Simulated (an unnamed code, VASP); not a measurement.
# Cross-check of InSe between VASP and the unnamed code, part 2 of 2

Aim: how closely do two programs agree when they are given the same cell, functional and k mesh? The cell is taken from a series of runs on this material, whose earlier steps may have relaxed, scaled, displaced or heated it; both programs get it as it stands.

VASP 6.6.1 and the unnamed code.

So far: The starting structure; the unnamed code: single point, PBE, spin-orbit coupling.

## Step 3: VASP: single point, PBE, spin-orbit coupling

Level of this step: PBE, spin-orbit coupling; plane waves and PAW (Se, In_d) (VASP).

The same cell, functional, mesh and smearing now go to VASP, with its own data sets.

Lines of VASP's logs that name or quote its potential files are left out.

The input, INCAR:

```
SYSTEM = InSe
PREC = Accurate
ENCUT = 400
EDIFF = 1E-06
NELM = 200
ISMEAR = -1
SIGMA = 0.02
LREAL = .FALSE.
ALGO = Normal
GGA = PE
LNONCOLLINEAR = .TRUE.
MAGMOM = 0 0 0 0 0 0 0 0 0 0 0 0 0 0 0 0 0 0 0 0 0 0 0 0 0 0 0 0 0 0 0 0 0 0 0 0
NBANDS = 140
GGA_COMPAT = .FALSE.
LASPH = .TRUE.
LSORBIT = .TRUE.
LORBIT = 11
LWAVE = .FALSE.
LCHARG = .FALSE.
ISIF = 2
LDIPOL = .TRUE.
IDIPOL = 3
DIPOL = 0.5 0.5 0.5
LVHAR = .TRUE.
EFERMI = MIDGAP
NELMDL = -8
KPAR = 2
```

The input, POSCAR:

```
InSe
1.0
    4.0343717176      0.0000000000      0.0000000000
   -2.0171858588      3.4938683957      0.0000000000
    0.0000000000      0.0000000000     67.2000000000
Se In
6 6
Direct
    0.3333333333      0.6666666667      0.3362946616
    0.3333333333      0.6666666667      0.4162101768
    0.6666666666      0.3333333334      0.4601272497
    0.6666666666      0.3333333334      0.5398727503
    0.3333333333      0.6666666667      0.5837898232
    0.3333333333      0.6666666667      0.6637053384
    0.6666666666      0.3333333334      0.3554941913
    0.6666666666      0.3333333334      0.3970705408
    1.0000000000      0.0000000000      0.4792241869
    1.0000000000      0.0000000000      0.5207758131
    0.6666666666      0.3333333334      0.6029294592
    0.6666666666      0.3333333334      0.6445058087
```

The input, KPOINTS:

```
Automatic mesh
0
Gamma
6 6 1
0 0 0
```

PAW data sets: Se and In_d (PBE family, release 64).

Command:

```sh
$ mpirun -np 2 vasp_ncl
```

Numbers of over 12 decimals in the logs are rounded to 6 here.

The log of the run:

```text
[banner, memory and clock lines left out]
running    2 mpi-ranks, on    1 nodes
 distrk:  each k-point on    1 cores,    2 groups
 distr:  one band on    1 cores,    1 groups

 POSCAR found type information on POSCAR SeIn
 POSCAR found :  2 types and      12 ions
 LDA part: xc-table for (Slater+PW92), standard interpolation
|                                                                             |
|           W    W    AA    RRRRR   N    N  II  N    N   GGGG   !!!           |
|           W    W   A  A   R    R  NN   N  II  NN   N  G    G  !!!           |
|           W    W  A    A  R    R  N N  N  II  N N  N  G       !!!           |
|           W WW W  AAAAAA  RRRRR   N  N N  II  N  N N  G  GGG   !            |
|           WW  WW  A    A  R   R   N   NN  II  N   NN  G    G                |
|           W    W  A    A  R    R  N    N  II  N    N   GGGG   !!!           |
|                                                                             |
|     One of the lattice vectors is very long (>50 A), but AMIN is rather     |
|     large. This can spoil convergence since charge sloshing might occur     |
|     along the long lattice vector. If problems with convergence are         |
|     observed, try to decrease AMIN to a smaller value (e.g. 0.01).          |
|     Note: This warning only applies if the self-consistency cycle is        |
|     used.                                                                   |
|                                                                             |

 POSCAR, INCAR and KPOINTS ok, starting setup
 FFT: planning ... GRIDC
 FFT: planning ... GRID_SOFT
 FFT: planning ... GRID
 WAVECAR not read
 entering main loop
       N       E                     dE             d eps       ncg     rms          rms(c)
DAV:   1     0.967895111858E+03    0.96790E+03   -0.41167E+04  3488   0.113E+03
DAV:   2     0.821960814496E+02   -0.88570E+03   -0.86550E+03  3268   0.319E+02
DAV:   3    -0.385923876394E+02   -0.12079E+03   -0.11944E+03  3512   0.159E+02
DAV:   4    -0.439909354931E+02   -0.53985E+01   -0.53724E+01  3268   0.356E+01
DAV:   5    -0.442062238305E+02   -0.21529E+00   -0.21515E+00  3604   0.697E+00
DAV:   6    -0.442167291245E+02   -0.10505E-01   -0.10505E-01  4412   0.137E+00
DAV:   7    -0.442170517365E+02   -0.32261E-03   -0.32261E-03  4408   0.231E-01
DAV:   8    -0.442170647045E+02   -0.12968E-04   -0.12968E-04  4292   0.453E-02    0.111E+01
DAV:   9    -0.428650057034E+02    0.13521E+01   -0.23393E+00  3732   0.181E+01    0.722E+00
DAV:  10    -0.428532770155E+02    0.11729E-01   -0.17081E+00  4000   0.624E+00    0.211E+00
DAV:  11    -0.428420006315E+02    0.11276E-01   -0.14905E-01  3924   0.319E+00    0.134E+00
DAV:  12    -0.428392869821E+02    0.27136E-02   -0.38057E-02  3672   0.109E+00    0.781E-01
DAV:  13    -0.428411977748E+02   -0.19108E-02   -0.92507E-03  3804   0.618E-01    0.205E-01
DAV:  14    -0.428413886836E+02   -0.19091E-03   -0.84882E-04  3984   0.265E-01    0.110E-01
[...]
DAV:  22    -0.428419172934E+02   -0.50130E-04   -0.22702E-06  2264   0.333E-03    0.115E-03
DAV:  23    -0.428419307814E+02   -0.13488E-04   -0.30689E-07  2104   0.256E-03    0.891E-04
DAV:  24    -0.428419461380E+02   -0.15357E-04   -0.40844E-07  2064   0.279E-03    0.480E-04
DAV:  25    -0.428419533309E+02   -0.71928E-05   -0.14771E-07  2020   0.150E-03    0.311E-04
DAV:  26    -0.428419557646E+02   -0.24338E-05   -0.16858E-08  1816   0.122E-03    0.317E-04
DAV:  27    -0.428419585588E+02   -0.27942E-05   -0.25194E-09  1792   0.848E-04    0.215E-04
DAV:  28    -0.428419621357E+02   -0.35769E-05   -0.19522E-08  1892   0.822E-04    0.170E-04
DAV:  29    -0.428419629630E+02   -0.82733E-06    0.57461E-09  1792   0.715E-04
   1 F= -.42841963E+02 E0= -.42841963E+02  d E =-.116341E-09  mag=    -0.0000     0.0000     0.0000
```

OUTCAR, selected parts (step 3):

```text
ion  position               nearest neighbor table
   1  0.333  0.667  0.336-   7 2.66   7 2.66   7 2.66
   2  0.333  0.667  0.416-   8 2.66   8 2.66   8 2.66
   3  0.667  0.333  0.460-   9 2.66   9 2.66   9 2.66
   4  0.667  0.333  0.540-  10 2.66  10 2.66  10 2.66
   5  0.333  0.667  0.584-  11 2.66  11 2.66  11 2.66
   6  0.333  0.667  0.664-  12 2.66  12 2.66  12 2.66
   7  0.667  0.333  0.355-   1 2.66   1 2.66   1 2.66   8 2.79
   8  0.667  0.333  0.397-   2 2.66   2 2.66   2 2.66   7 2.79
   9  0.000  0.000  0.479-   3 2.66   3 2.66   3 2.66  10 2.79
  10  0.000  0.000  0.521-   4 2.66   4 2.66   4 2.66   9 2.79
  11  0.667  0.333  0.603-   5 2.66   5 2.66   5 2.66  12 2.79
  12  0.667  0.333  0.645-   6 2.66   6 2.66   6 2.66  11 2.79

  LATTYP: Found a hexagonal cell.
 ALAT       =     4.0343717176
 C/A-ratio  =    16.6568687032

 Subroutine GETGRP returns: Found 12 space group operations
 (whereof 12 operations were pure point group operations)

The static configuration has the point symmetry D_3h.

 Found     10 irreducible k-points:

   k-points           NKPTS =     10   k-points in BZ     NKDIM =     10   number of bands    NBANDS=    140

   dimension x,y,z NGX =    28 NGY =   28 NGZ =  448
   dimension x,y,z NGXF=    56 NGYF=   56 NGZF=  896

   ENCUT  =  400.0 eV  29.40 Ry    5.42 a.u.   6.58  6.58109.59*2*pi/ulx,y,z

   NELECT =     114.0000    total number of electrons

 k-points in reciprocal lattice and weights: Automatic mesh
   0.00000000  0.00000000  0.00000000       0.028
   0.16666667  0.00000000  0.00000000       0.083
  -0.16666667 -0.00000000  0.00000000       0.083
   0.33333333  0.00000000  0.00000000       0.083
  -0.33333333 -0.00000000  0.00000000       0.083
   0.50000000  0.00000000  0.00000000       0.083
   0.16666667  0.16666667  0.00000000       0.167
   0.33333333  0.16666667  0.00000000       0.167
  -0.33333333 -0.16666667  0.00000000       0.167
   0.33333333  0.33333333  0.00000000       0.056

 dipolmoment           0.000000      0.000000     -0.000000 electrons x Angstroem

 average (electrostatic) potential at core
       1 -59.8822       2 -59.9365       3 -59.9410       4 -59.9410       5 -59.9365
       6 -59.8822       7-103.0205       8-103.0373       9-103.0387      10-103.0387
      11-103.0373      12-103.0205

 E-fermi :  -1.6437

 k-point     1 :       0.0000    0.0000    0.0000
  band No.  band energies     occupation
    ...
    110      -2.7583      1.00000
    111      -2.5746      1.00000
    112      -2.5746      1.00000
    113      -2.0454      1.00000
    114      -2.0454      1.00000
    115      -1.2420      0.00000
    116      -1.2420      0.00000
    117      -0.6925      0.00000
    118      -0.6925      0.00000
    119      -0.2773      0.00000
    ...

 k-point     2 :       0.1667    0.0000    0.0000
  band No.  band energies     occupation
    ...
    110      -2.7197      1.00000
    111      -2.4034      1.00000
    112      -2.4034      1.00000
    113      -2.0929      1.00000
    114      -2.0929      1.00000
    115      -0.1482      0.00000
    116      -0.1482      0.00000
    117       0.0102      0.00000
    118       0.0102      0.00000
    119       0.1969      0.00000
    ...

 k-point     3 :      -0.1667   -0.0000    0.0000
  band No.  band energies     occupation
    ...
    110      -2.7197      1.00000
    111      -2.4034      1.00000
    112      -2.4034      1.00000
    113      -2.0929      1.00000
    114      -2.0929      1.00000
    115      -0.1482      0.00000
    116      -0.1482      0.00000
    117       0.0102      0.00000
    118       0.0102      0.00000
    119       0.1969      0.00000
    ...

  Total        3.5179288      3.5179288      3.1884293      0.0000000      0.0000000      0.0000000
  in kB        5.9503965      5.9503965      5.3930650      0.0000000      0.0000000      0.0000000
  external PRESSURE =       5.7646193 kB  Pullay stress =       0.0000000 kB

  energy-cutoff  :      400.00
  volume of cell :      947.22
      direct lattice vectors                 reciprocal lattice vectors
     4.034371718  0.000000000  0.000000000     0.247870070  0.143107852  0.000000000
    -2.017185859  3.493868396  0.000000000     0.000000000  0.286215703  0.000000000
     0.000000000  0.000000000 67.200000000     0.000000000  0.000000000  0.014880952

 POSITION                                       TOTAL-FORCE (eV/Angst)
 -----------------------------------------------------------------------------------
     -0.00000      2.32925     22.59900        -0.000000     -0.000000     -0.090389
     -0.00000      2.32925     27.96932         0.000000     -0.000000     -0.006743
      2.01719      1.16462     30.92055         0.000000     -0.000000     -0.001974
      2.01719      1.16462     36.27945         0.000000     -0.000000      0.001974
     -0.00000      2.32925     39.23068         0.000000      0.000000      0.006743
     -0.00000      2.32925     44.60100        -0.000000     -0.000000      0.090389
      2.01719      1.16462     23.88921        -0.000000      0.000000     -0.052733
      2.01719      1.16462     26.68314        -0.000000     -0.000000     -0.018064
      0.00000      0.00000     32.20387         0.000000     -0.000000      0.010770
      0.00000      0.00000     34.99613         0.000000     -0.000000     -0.010770
      2.01719      1.16462     40.51686        -0.000000     -0.000000      0.018064
      2.01719      1.16462     43.31079        -0.000000      0.000000      0.052733
 -----------------------------------------------------------------------------------
    total drift:                                0.000001     -0.000001      0.000000

  FREE ENERGIE OF THE ION-ELECTRON SYSTEM (eV)
  ---------------------------------------------------
  free  energy   TOTEN  =       -42.8419629630 eV

  energy  without entropy=      -42.8419629629  energy(sigma->0) =      -42.84196296

 vacuum level on the upper side and lower side of the slab         3.456         3.456

 Spin-Orbit-Coupling matrix elements
 Ion:    1  E_soc:     -0.0414746
 Ion:    2  E_soc:     -0.0414848
 Ion:    3  E_soc:     -0.0415459
 Ion:    4  E_soc:     -0.0415459
 Ion:    5  E_soc:     -0.0414848
 Ion:    6  E_soc:     -0.0414746
 Ion:    7  E_soc:     -0.0701271
 Ion:    8  E_soc:     -0.0702592
 Ion:    9  E_soc:     -0.0703287
 Ion:   10  E_soc:     -0.0703287
 Ion:   11  E_soc:     -0.0702592
 Ion:   12  E_soc:     -0.0701271

 total charge
# of ion       s       p       d       tot
------------------------------------------
    1        1.471   2.333   0.021   3.824
    2        1.474   2.330   0.022   3.827
    3        1.474   2.331   0.023   3.828
    4        1.474   2.331   0.023   3.828
    5        1.474   2.330   0.022   3.827
    6        1.471   2.333   0.021   3.824
    7        0.858   0.655   9.882  11.395
    8        0.860   0.657   9.882  11.398
    9        0.860   0.659   9.882  11.401
   10        0.860   0.659   9.882  11.401
   11        0.860   0.657   9.882  11.398
   12        0.858   0.655   9.882  11.395
--------------------------------------------------
tot         13.994  17.929  59.424  91.347

 magnetization (x)
# of ion       s       p       d       tot
------------------------------------------
    1       -0.000   0.000   0.000   0.000
    2        0.000   0.000   0.000   0.000
    3        0.000   0.000   0.000   0.000
    4        0.000   0.000  -0.000  -0.000
    5       -0.000   0.000   0.000  -0.000
    6        0.000  -0.000  -0.000  -0.000
    7       -0.000   0.000   0.000   0.000
    8        0.000   0.000   0.000   0.000
    9        0.000   0.000  -0.000   0.000
   10       -0.000   0.000  -0.000  -0.000
   11        0.000  -0.000   0.000  -0.000
   12        0.000  -0.000   0.000  -0.000
--------------------------------------------------
tot         -0.000  -0.000   0.000  -0.000

 magnetization (y)
# of ion       s       p       d       tot
------------------------------------------
    1        0.000   0.000   0.000   0.000
    2        0.000   0.000  -0.000   0.000
    3        0.000   0.000   0.000   0.000
    4        0.000   0.000   0.000   0.000
    5        0.000   0.000   0.000   0.000
    6        0.000   0.000  -0.000  -0.000
    7        0.000  -0.000   0.000  -0.000
    8        0.000   0.000   0.000   0.000
    9        0.000   0.000   0.000   0.000
   10       -0.000   0.000   0.000  -0.000
   11       -0.000  -0.000  -0.000  -0.000
   12       -0.000   0.000  -0.000  -0.000
--------------------------------------------------
tot         -0.000   0.000  -0.000   0.000

 magnetization (z)
# of ion       s       p       d       tot
------------------------------------------
    1        0.000  -0.000   0.000  -0.000
    2        0.000   0.000   0.000   0.000
    3       -0.000   0.000  -0.000   0.000
    4       -0.000   0.000  -0.000   0.000
    5        0.000   0.000   0.000   0.000
    6        0.000  -0.000   0.000  -0.000
    7        0.000  -0.000  -0.000  -0.000
    8       -0.000   0.000  -0.000  -0.000
    9       -0.000  -0.000   0.000  -0.000
   10        0.000  -0.000   0.000  -0.000
   11        0.000   0.000   0.000   0.000
   12       -0.000   0.000  -0.000  -0.000
--------------------------------------------------
tot         -0.000  -0.000  -0.000  -0.000

[... 3 further parts left out ...]
```

## Step 4: Comparison

Known differences besides the potentials themselves: spin-orbit coupling enters by fully relativistic files in the unnamed code and inside the spheres in VASP; the unnamed code cuts the interaction across the vacuum, VASP repeats the sheet with a dipole correction (LDIPOL); the data sets hold 174 valence electrons in the unnamed code (on its fully relativistic PAW (standard-fr) files) and 114 in VASP; the cutoff is 420 eV in the unnamed code and 400 eV in VASP. Total energies have different zeros and are not compared.

The two programs side by side:

```
              quantity  unnamed  VASP  difference
gap on the k mesh (eV)   0.814  0.803      +0.011
```

Forces on 8 of the 12 atoms, those with the largest forces and the largest differences (eV/Å; atoms numbered as in POSCAR):

```
atom       unnamed x, y, z          VASP x, y, z
 Se1  0.000, 0.000, -0.073  0.000, 0.000, -0.090
 Se2  0.000, 0.000, -0.025  0.000, 0.000, -0.007
 Se4  0.000, 0.000, -0.016   0.000, 0.000, 0.002
 Se5   0.000, 0.000, 0.025   0.000, 0.000, 0.007
 Se6   0.000, 0.000, 0.073   0.000, 0.000, 0.090
 In7  0.000, 0.000, -0.066  0.000, 0.000, -0.053
In11   0.000, 0.000, 0.006   0.000, 0.000, 0.018
In12   0.000, 0.000, 0.066   0.000, 0.000, 0.053
```

The forces differ by 9.0 meV/Å r.m.s., which is 35.6 % of the r.m.s. force of 0.025 eV/Å (both taken over all components). A gap on the mesh is an upper bound, since the band edges may lie between its points. Where the cell holds vacuum, a pressure given here is an average over it and none of the material.

## Step 5: What came out

| Quantity | Value |
| --- | --- |
| difference in gap on the k mesh (single point, PBE, spin-orbit coupling) | 0.011 eV |
| r.m.s. force difference (single point, PBE, spin-orbit coupling) | 9.0 meV/Å |

In words: The r.m.s. force difference is 9.0 meV/Å (single point, PBE, spin-orbit coupling), within the 12 meV/Å picked in this series as the mark of a large difference. The data sets hold unlike numbers of valence electrons (174 in the unnamed code and 114 in VASP), so part of the differences may come from the potentials. Such differences can come from data sets, numerical settings and the points named under the comparisons, not from the functional's error against experiment.

[Lines on the potential files, build, host, timing and source positions are cut from VASP's logs without a mark.]

[Logs are printed without paths, hosts, clocks, repeated set-up lines and the standing remarks that a program may print on its own settings, such as how far it seeks lower states.]

[Hosts, paths, dates, database ids (printed as entryN), source tags and the programs' standing remarks are cut or masked in the printed files.]

[VASP runs that did not converge can be left out without a line of their own.]
